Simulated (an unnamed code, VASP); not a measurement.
# NdSb: VASP beside the unnamed code

Wanted: the spread between two codes on one cell, functional and k mesh.

Calculated with the unnamed code; plane waves, with VASP 6.6.1 beside it; single point at PBE, DFT+U.

In doubt: a part-filled 4f shell, where there is one, can sit in one of many states, so energies may not be the lowest and differences between runs may mislead; derivatives with an open 4f shell can jump between states, which bears on forces and vibrations.

## (1) Set-up

The structure is cubic, space group Fm-3m (No. 225). The conventional cell has a = 6.338 Å, b = 6.338 Å, c = 6.338 Å, α = 90.00°, β = 90.00°, γ = 90.00°. Nearest to Nd lie 6 Sb at 3.17 Å. Nearest to Sb lie 6 Nd at 3.17 Å. Farther neighbours are not listed.

## (2) the unnamed code: single point, PBE, DFT+U

The unnamed code runs on its default PAW (the set named soft_2) files.

A single point gives forces, pressure and levels at one fixed geometry, so differences don't come from the geometry; what else differs is listed under the comparison.

File input.yaml:

```yaml
crystal:
  lattice:
    - [0.0, 3.169, 3.169]
    - [3.169, 0.0, 3.169]
    - [6.338, 6.338, 0.0]
  atoms:
    - { symbol: Nd, position: [0.0, 0.0, 0.0], spin: 3.0 }
    - { symbol: Nd, position: [0.0, 0.0, 0.5], spin: -3.0 }
    - { symbol: Sb, position: [0.5, 0.5, 0.25] }
    - { symbol: Sb, position: [0.5, 0.5, 0.75] }
hamiltonian:
  xc: pbe
  pseudopotentials: { kind: paw }
  hubbard: { sites: [{ species: Nd, l: f, u_eff: 6.0 }] }
magnetization:
  spin_polarized: true
kpoints:
  mp_grid: { grid: [12, 12, 6] }
scf:
  occupations: { method: fermi_dirac, width: 0.15 }
  n_extra_bands: 10
output:
  forces: true
  stress: true
  eigenvalues: true
  write_density: true
  write_potential: true
  elf: true
  volumetric_format: npy
```

On the command line:

```
> dft run input.yaml --threads 2 --pin off --max-ram 4608MiB --backend cpu --events-out ev --progress --plain --runs-dir out
```

Numbers of over 12 decimals in the logs are rounded to 6 here.

Output:

```text
Nd: projections on atomic orbitals take those of the free atom [Kr 4d10] 4f4 5s2 5p6 5d0 6s2, of charge +0.00 (hamiltonian.pseudopotentials.projection_atoms); the dataset's partial waves leave at most 1.1e-3 of an orbital's norm unspanned inside its sphere
Sb: projections on atomic orbitals take those of the free atom [Kr] 4d10 5s2 5p3, of charge +0.00 (hamiltonian.pseudopotentials.projection_atoms); the dataset's partial waves leave at most 3.6e-6 of an orbital's norm unspanned inside its sphere
scf.n_extra_bands = 10 over 29 filled bands (N_el = 58.0): the run solves 39 bands
Engine: dft, aarch64-unknown-linux-gnu
Pseudopotentials: kind: paw
Pseudopotential: Nd, paw, valence charge 14, recommended cutoff 420 eV (normal), Nd.paw
Pseudopotential: Sb, paw, valence charge 15, recommended cutoff 420 eV (normal), Sb.paw
Functional definition: PBE
  parameter kappa = 0.804
  parameter beta = 0.066725
  exchange = pbe_x(kappa = kappa, mu = beta*pi^2/3)
  correlation = pbe_c(beta = beta)
Crystal: 4 atoms, lattice volume = 127.300 Å³
Basis set: ecut = 420 eV, 2467 PW (Γ), exchange–correlation on 60×60×120 points (8 copies of the dense FFT grid, shifted against one another)
Bands: 48, of which v1, the nominal top of the filled ones, is band 29 counted from 1 (28 counted from 0)
Symmetry: 12 space group operations
Space group: R-3m (ITA 166), of the structure as read, at distance tolerance 5.0e-5 Å
Magnetic group: BNS 166.102 (UNI 1332), of the structure as read, at distance tolerance 5.0e-5 Å
k-points: 98 of 864
Non-local potential: Nd, projectors of the file, l = 0: 3, l = 1: 2, l = 2: 2, l = 3: 3
Non-local potential: Sb, projectors of the file, l = 0: 2, l = 1: 2, l = 2: 2, l = 3: 2
PAW form: soft (Blöchl's): semilocal exchange-correlation on the pseudo side does not see the compensation charge
PAW one-centre angular grid: Nd, 590 points (default); XC on 64 Gauss nodes
PAW one-centre angular grid: Sb, 590 points (default); XC on 64 Gauss nodes
Initial density: superposition of atomic densities (chi_scale 0.1, normalization cell, long waves kept (reshape's long-wave potential 0.00 eV rms))
Starting magnetic order: antiferromagnet; a translation exchanges its spin sublattices: spin-degenerate at every k-point
Initial wavefunctions: pseudopotential atomic-orbital guess
Functional: x = pbe(κ = 0.804, μ = 0.219515), c = pbe(β = 0.066725)
SCF iter   1: F=—  HF=-27633.524932 eV  |F-HF|=—  |Δ(HF+E_count)|=         —  Δρ=3.83e-2 (↑3.83e-2 ↓3.83e-2)  dr2=2.49e0  dr2_m=1.37e0  M=-0.000 μB ∫|m|=6.237 μB  β_m=0.30  ethr=3.10e-3  ⟨swp⟩=6.0  Hψ=38733  notcnv=0  defer=22
preconditioner: auto → Kerker (q_TF=auto, 2.393 Å⁻¹)  [metal: Δε(μ)=0.048 eV  Ē_g=6.952 eV  σ=0.150 eV  W_gap=0.08  n_scr=28 (ndim 8)  ℏωp=15.4 eV  f_vac=0.000  D(μ)=1.14/eV (n_scr^D=2)]
spin=Collinear: Kerker preconditioning applied to the charge; magnetization (m = ρ↑ − ρ↓) channel mixes plain (no charge-response kernel on spin).
SCF iter   2: F=—  HF=-27633.560607 eV  |F-HF|=—  |Δ(HF+E_count)|=   3.57e-2  Δρ=2.72e-2 (↑2.72e-2 ↓2.72e-2)  dr2=1.09e0  dr2_m=6.97e-1  M=0.000 μB ∫|m|=6.255 μB  β_m=0.62  ethr=3.10e-3  ⟨swp⟩=1.3  Hψ=11050  notcnv=0
SCF iter   3: F=—  HF=-27633.977626 eV  |F-HF|=—  |Δ(HF+E_count)|=   4.17e-1  Δρ=3.00e-3 (↑3.00e-3 ↓3.00e-3)  dr2=2.32e-2  dr2_m=4.33e-3  M=-0.000 μB ∫|m|=6.279 μB  β_m=0.70  ethr=1.88e-3  ⟨swp⟩=2.6  Hψ=18951  notcnv=0
SCF iter   4: F=—  HF=-27634.012876 eV  |F-HF|=—  |Δ(HF+E_count)|=   3.52e-2  Δρ=1.03e-3 (↑1.03e-3 ↓1.03e-3)  dr2=5.78e-3  dr2_m=1.34e-4  M=-0.000 μB ∫|m|=6.317 μB  β_m=0.80  ethr=4.01e-5  ⟨swp⟩=2.1  Hψ=18229  notcnv=0
SCF iter   5: F=—  HF=-27634.018522 eV  |F-HF|=—  |Δ(HF+E_count)|=   5.65e-3  Δρ=5.27e-4 (↑5.27e-4 ↓5.27e-4)  dr2=1.73e-3  dr2_m=6.41e-5  M=0.000 μB ∫|m|=6.342 μB  β_m=0.90  ethr=9.96e-6  ⟨swp⟩=1.0  Hψ=9440  notcnv=0
SCF iter   6: F=—  HF=-27634.018200 eV  |F-HF|=—  |Δ(HF+E_count)|=   3.22e-4  Δρ=2.27e-4 (↑2.27e-4 ↓2.27e-4)  dr2=8.05e-5  dr2_m=4.32e-5  M=-0.000 μB ∫|m|=6.350 μB  β_m=0.87  ethr=2.98e-6  ⟨swp⟩=2.0  Hψ=16016  notcnv=0
SCF iter   7: F=—  HF=-27634.018284 eV  |F-HF|=—  |Δ(HF+E_count)|=   8.42e-5  Δρ=7.67e-5 (↑7.67e-5 ↓7.67e-5)  dr2=2.19e-5  dr2_m=2.69e-6  M=-0.000 μB ∫|m|=6.349 μB  β_m=0.94  ethr=1.39e-7  ⟨swp⟩=2.0  Hψ=11874  notcnv=0
Bands: 39, of which v1, the nominal top of the filled ones, is band 29 counted from 1 (28 counted from 0)
Symmetry: 6 space group operations
k-points: 148 of 864
Initial density: handed on by an earlier stage of this run
SCF iter   1: F=—  HF=-27634.029867 eV  |F-HF|=—  |Δ(HF+E_count)|=         —  Δρ=1.67e-2 (↑1.67e-2 ↓1.67e-2)  dr2=8.10e-2  dr2_m=1.62e-1  M=0.000 μB ∫|m|=6.363 μB  ethr=1.72e-6  ⟨swp⟩=10.3  Hψ=71117  notcnv=0
iteration 1: the SCF starts in the orbital order of the open f shells that the search before it chose, by its bands or by converging an SCF in each of two, with that order's moments; no other order was found more than 0.2 meV higher (one found slightly lower counts as degenerate)
preconditioner: auto → Kerker (q_TF=auto, 2.393 Å⁻¹)  [metal: Δε(μ)=0.087 eV  Ē_g=6.537 eV  σ=0.150 eV  W_gap=0.14  n_scr=28 (ndim 8)  ℏωp=15.4 eV  f_vac=0.000  D(μ)=0.79/eV (n_scr^D=2)]
spin=Collinear: Kerker preconditioning applied to the charge; magnetization (m = ρ↑ − ρ↓) channel mixes plain (no charge-response kernel on spin).
SCF iter   2: F=—  HF=-27634.042989 eV  |F-HF|=—  |Δ(HF+E_count)|=   1.31e-2  Δρ=5.99e-4 (↑5.99e-4 ↓5.99e-4)  dr2=8.24e-4  dr2_m=2.64e-4  M=-0.000 μB ∫|m|=6.354 μB  β_m=0.30  ethr=1.72e-6  ⟨swp⟩=6.3  Hψ=37629  notcnv=0
SCF iter   3: F=—  HF=-27634.042951 eV  |F-HF|=—  |Δ(HF+E_count)|=         —  Δρ=4.19e-4 (↑4.19e-4 ↓4.19e-4)  dr2=5.22e-4  dr2_m=1.28e-4  M=-0.000 μB ∫|m|=6.353 μB  β_m=0.30  ethr=1.42e-6  ⟨swp⟩=2.0  Hψ=12440  notcnv=0
Mixer restart at iter 3: flushing history
SCF iter   4: F=—  HF=-27634.042954 eV  |F-HF|=—  |Δ(HF+E_count)|=   3.63e-6  Δρ=3.01e-4 (↑3.01e-4 ↓3.01e-4)  dr2=3.29e-4  dr2_m=6.47e-5  M=-0.000 μB ∫|m|=6.352 μB  β_m=0.62  ethr=8.99e-7  ⟨swp⟩=1.0  Hψ=11544  notcnv=0
SCF iter   5: F=—  HF=-27634.042961 eV  |F-HF|=—  |Δ(HF+E_count)|=   6.93e-6  Δρ=3.36e-5 (↑3.36e-5 ↓3.36e-5)  dr2=7.24e-6  dr2_m=5.42e-7  M=-0.000 μB ∫|m|=6.350 μB  β_m=0.66  ethr=5.68e-7  ⟨swp⟩=2.8  Hψ=20227  notcnv=0
SCF iter   6: F=—  HF=-27634.042961 eV  |F-HF|=—  |Δ(HF+E_count)|=   1.99e-7  Δρ=1.22e-5 (↑1.22e-5 ↓1.22e-5)  dr2=7.07e-7  dr2_m=1.02e-8  M=-0.000 μB ∫|m|=6.350 μB  β_m=0.83  ethr=1.25e-8  ⟨swp⟩=3.1  Hψ=21121  notcnv=0
SCF iter   7: F=—  HF=-27634.042962 eV  |F-HF|=—  |Δ(HF+E_count)|=   3.74e-7  Δρ=4.71e-6 (↑4.70e-6 ↓4.71e-6)  dr2=1.06e-7  dr2_m=3.29e-9  M=-0.000 μB ∫|m|=6.350 μB  β_m=0.91  ethr=1.22e-9  ⟨swp⟩=2.2  Hψ=21267  notcnv=0
SCF iter   8: F=-27634.042962 eV  HF=-27634.042962 eV  |F-HF|=4.00e-11  |Δ(HF+E_count)|=   1.05e-8  Δρ=1.39e-6 (↑1.39e-6 ↓1.38e-6)  dr2=8.68e-9  dr2_m=9.77e-11  M=0.000 μB ∫|m|=6.350 μB  ethr=1.72e-10  ⟨swp⟩=14.4  Hψ=107105  notcnv=0
SCF 1 converged in 8 iterations: F = -27634.042962 eV  dr2 = 8.68e-9
  Residual-converged pass: ⟨swp⟩=1.3  Hψ=12828  notcnv=0  max |occ|·‖R‖ = 7.1e-9 eV (tolerance 1.0e-8 eV)  dr2=8.68e-9  dr2_m=9.77e-11  dr2_onsite=3.84e-9  max |Δocc| = 1.2e-11
  greatest PAW one-centre occupation: 0.995 electrons in one spin orbital (limit 2), on the Sb atom at site 3 (counted from 0), in its partial waves of l = 2
SCF converged after 15 iterations (7 of them in the search for the orbital order of the open f shells)
Magnetization: 0.0000 μB (29.0000 up, 29.0000 down)
Absolute magnetization: 6.3514 μB (∫|ρ↑−ρ↓|, with the PAW one-centre terms)
Spin contamination: 3.0188 ħ² per cell (⟨S²⟩ above its minimum at these occupations)
Per-site moments (μB) at R_I (Å): [(3.043475, 1.307212), (-3.043475, 1.307212), (1.5094905549011264e-8, 1.307212), (1.5094905540559215e-8, 1.307212)]
Free energy (F): -27634.042962 eV
Harris-Foulkes:  -27634.042962 eV  (|F-HF|=4.00e-11)
Internal energy: -27633.980843 eV  (E = F + TS)
E sigma→0 (E₀):  -27634.011902 eV
Entropy (-TS):   -0.062119 eV (-15.530 meV/atom)
Fermi energy:    10.838188 eV
--- Per-component energies (eV) ---
  E_band       = -397.849541
  E_kinetic    = 1145.236065
  E_local      = -4742.974229  (includes V_loc(G=0)·N_el)
  E_nonlocal   = 801.603363
  E_hartree    = 2069.060059
  E_xc         = -733.433103
  E_vxc        = -687.036861  (∫ρ·V_xc dr)
  E_hubbard    = 0.568204  (on-site DFT+U / exact-exchange correction)
  E_vhub       = -17.206055  (the Hubbard potential's part of the band-sum identity)
  E_paw        = -20748.808356  (= ΣΔE_a)
  E_vpaw       = -1035.591581  (= ΣTr[D̂ρ^β])
  E_aug_tail   = -0.000003  (compensation charges beyond the density's cutoff)
  E_ewald      = -5425.232843
  E_smearing   = -0.062119  (= −TS)
  E_closure    = 0.000000  (closes the sum)
  Σ components = -27634.042962   (vs F -27634.042962, Δ=0.00e0)
--- Forces (eV/Å), atoms counted from 1 ---
  atom   1  Nd    -0.00000000     0.00000000     0.00000000
  atom   2  Nd     0.00000000     0.00000000    -0.00000000
  atom   3  Sb    -0.00000004    -0.00000004     0.00000004
  atom   4  Sb     0.00000004     0.00000004    -0.00000004
  max |Σ_I F_I| component: 7.23e-20 eV/Å
--- Stress (GPa, compression-positive) ---
        1.493104       0.010994      -0.010994
        0.010994       1.493104      -0.010994
       -0.010994      -0.010994       1.493104
  P = ⅓ Tr σ = 1.4931 GPa (14.931 kbar)
--- Band table (eV; the first three rows and the last of 296) ---
  k-point 0 ↑: bands = [... 25 lower, 8.9535, 11.2855, 11.2863, 11.2863, 11.8637, 11.8637, 11.8690, 12.2011, ... 6 higher]
  k-point 1 ↑: bands = [... 25 lower, 9.0386, 10.7024, 10.8921, 10.8921, 11.9745, 11.9745, 11.9893, 12.2113, ... 6 higher]
  k-point 2 ↑: bands = [... 25 lower, 9.2895, 9.7223, 10.2674, 10.2674, 12.0377, 12.1295, 12.1295, 12.2195, ... 6 higher]
  k-point 147 ↓: bands = [... 25 lower, 8.8981, 8.9518, 9.2985, 9.2996, 12.0907, 12.1078, 12.1166, 12.2681, ... 6 higher]
Occupation matrices written to <dir>
```

Wall time 3.8 min (2 threads of Arm Neoverse V2, shared host); peak memory 1.6 GiB.

The run ends at a pressure of 1.49 GPa.

(Continued in part 2 of 2.)

[Lines on the potential files, build, host, timing and source positions are cut from VASP's logs without a mark.]

[Logs are printed without paths, hosts, clocks, repeated set-up lines and the standing remarks that a program may print on its own settings, such as how far it seeks lower states.]

[Hosts, paths, dates, database ids (printed as entryN), source tags and the programs' standing remarks are cut or masked in the printed files.]
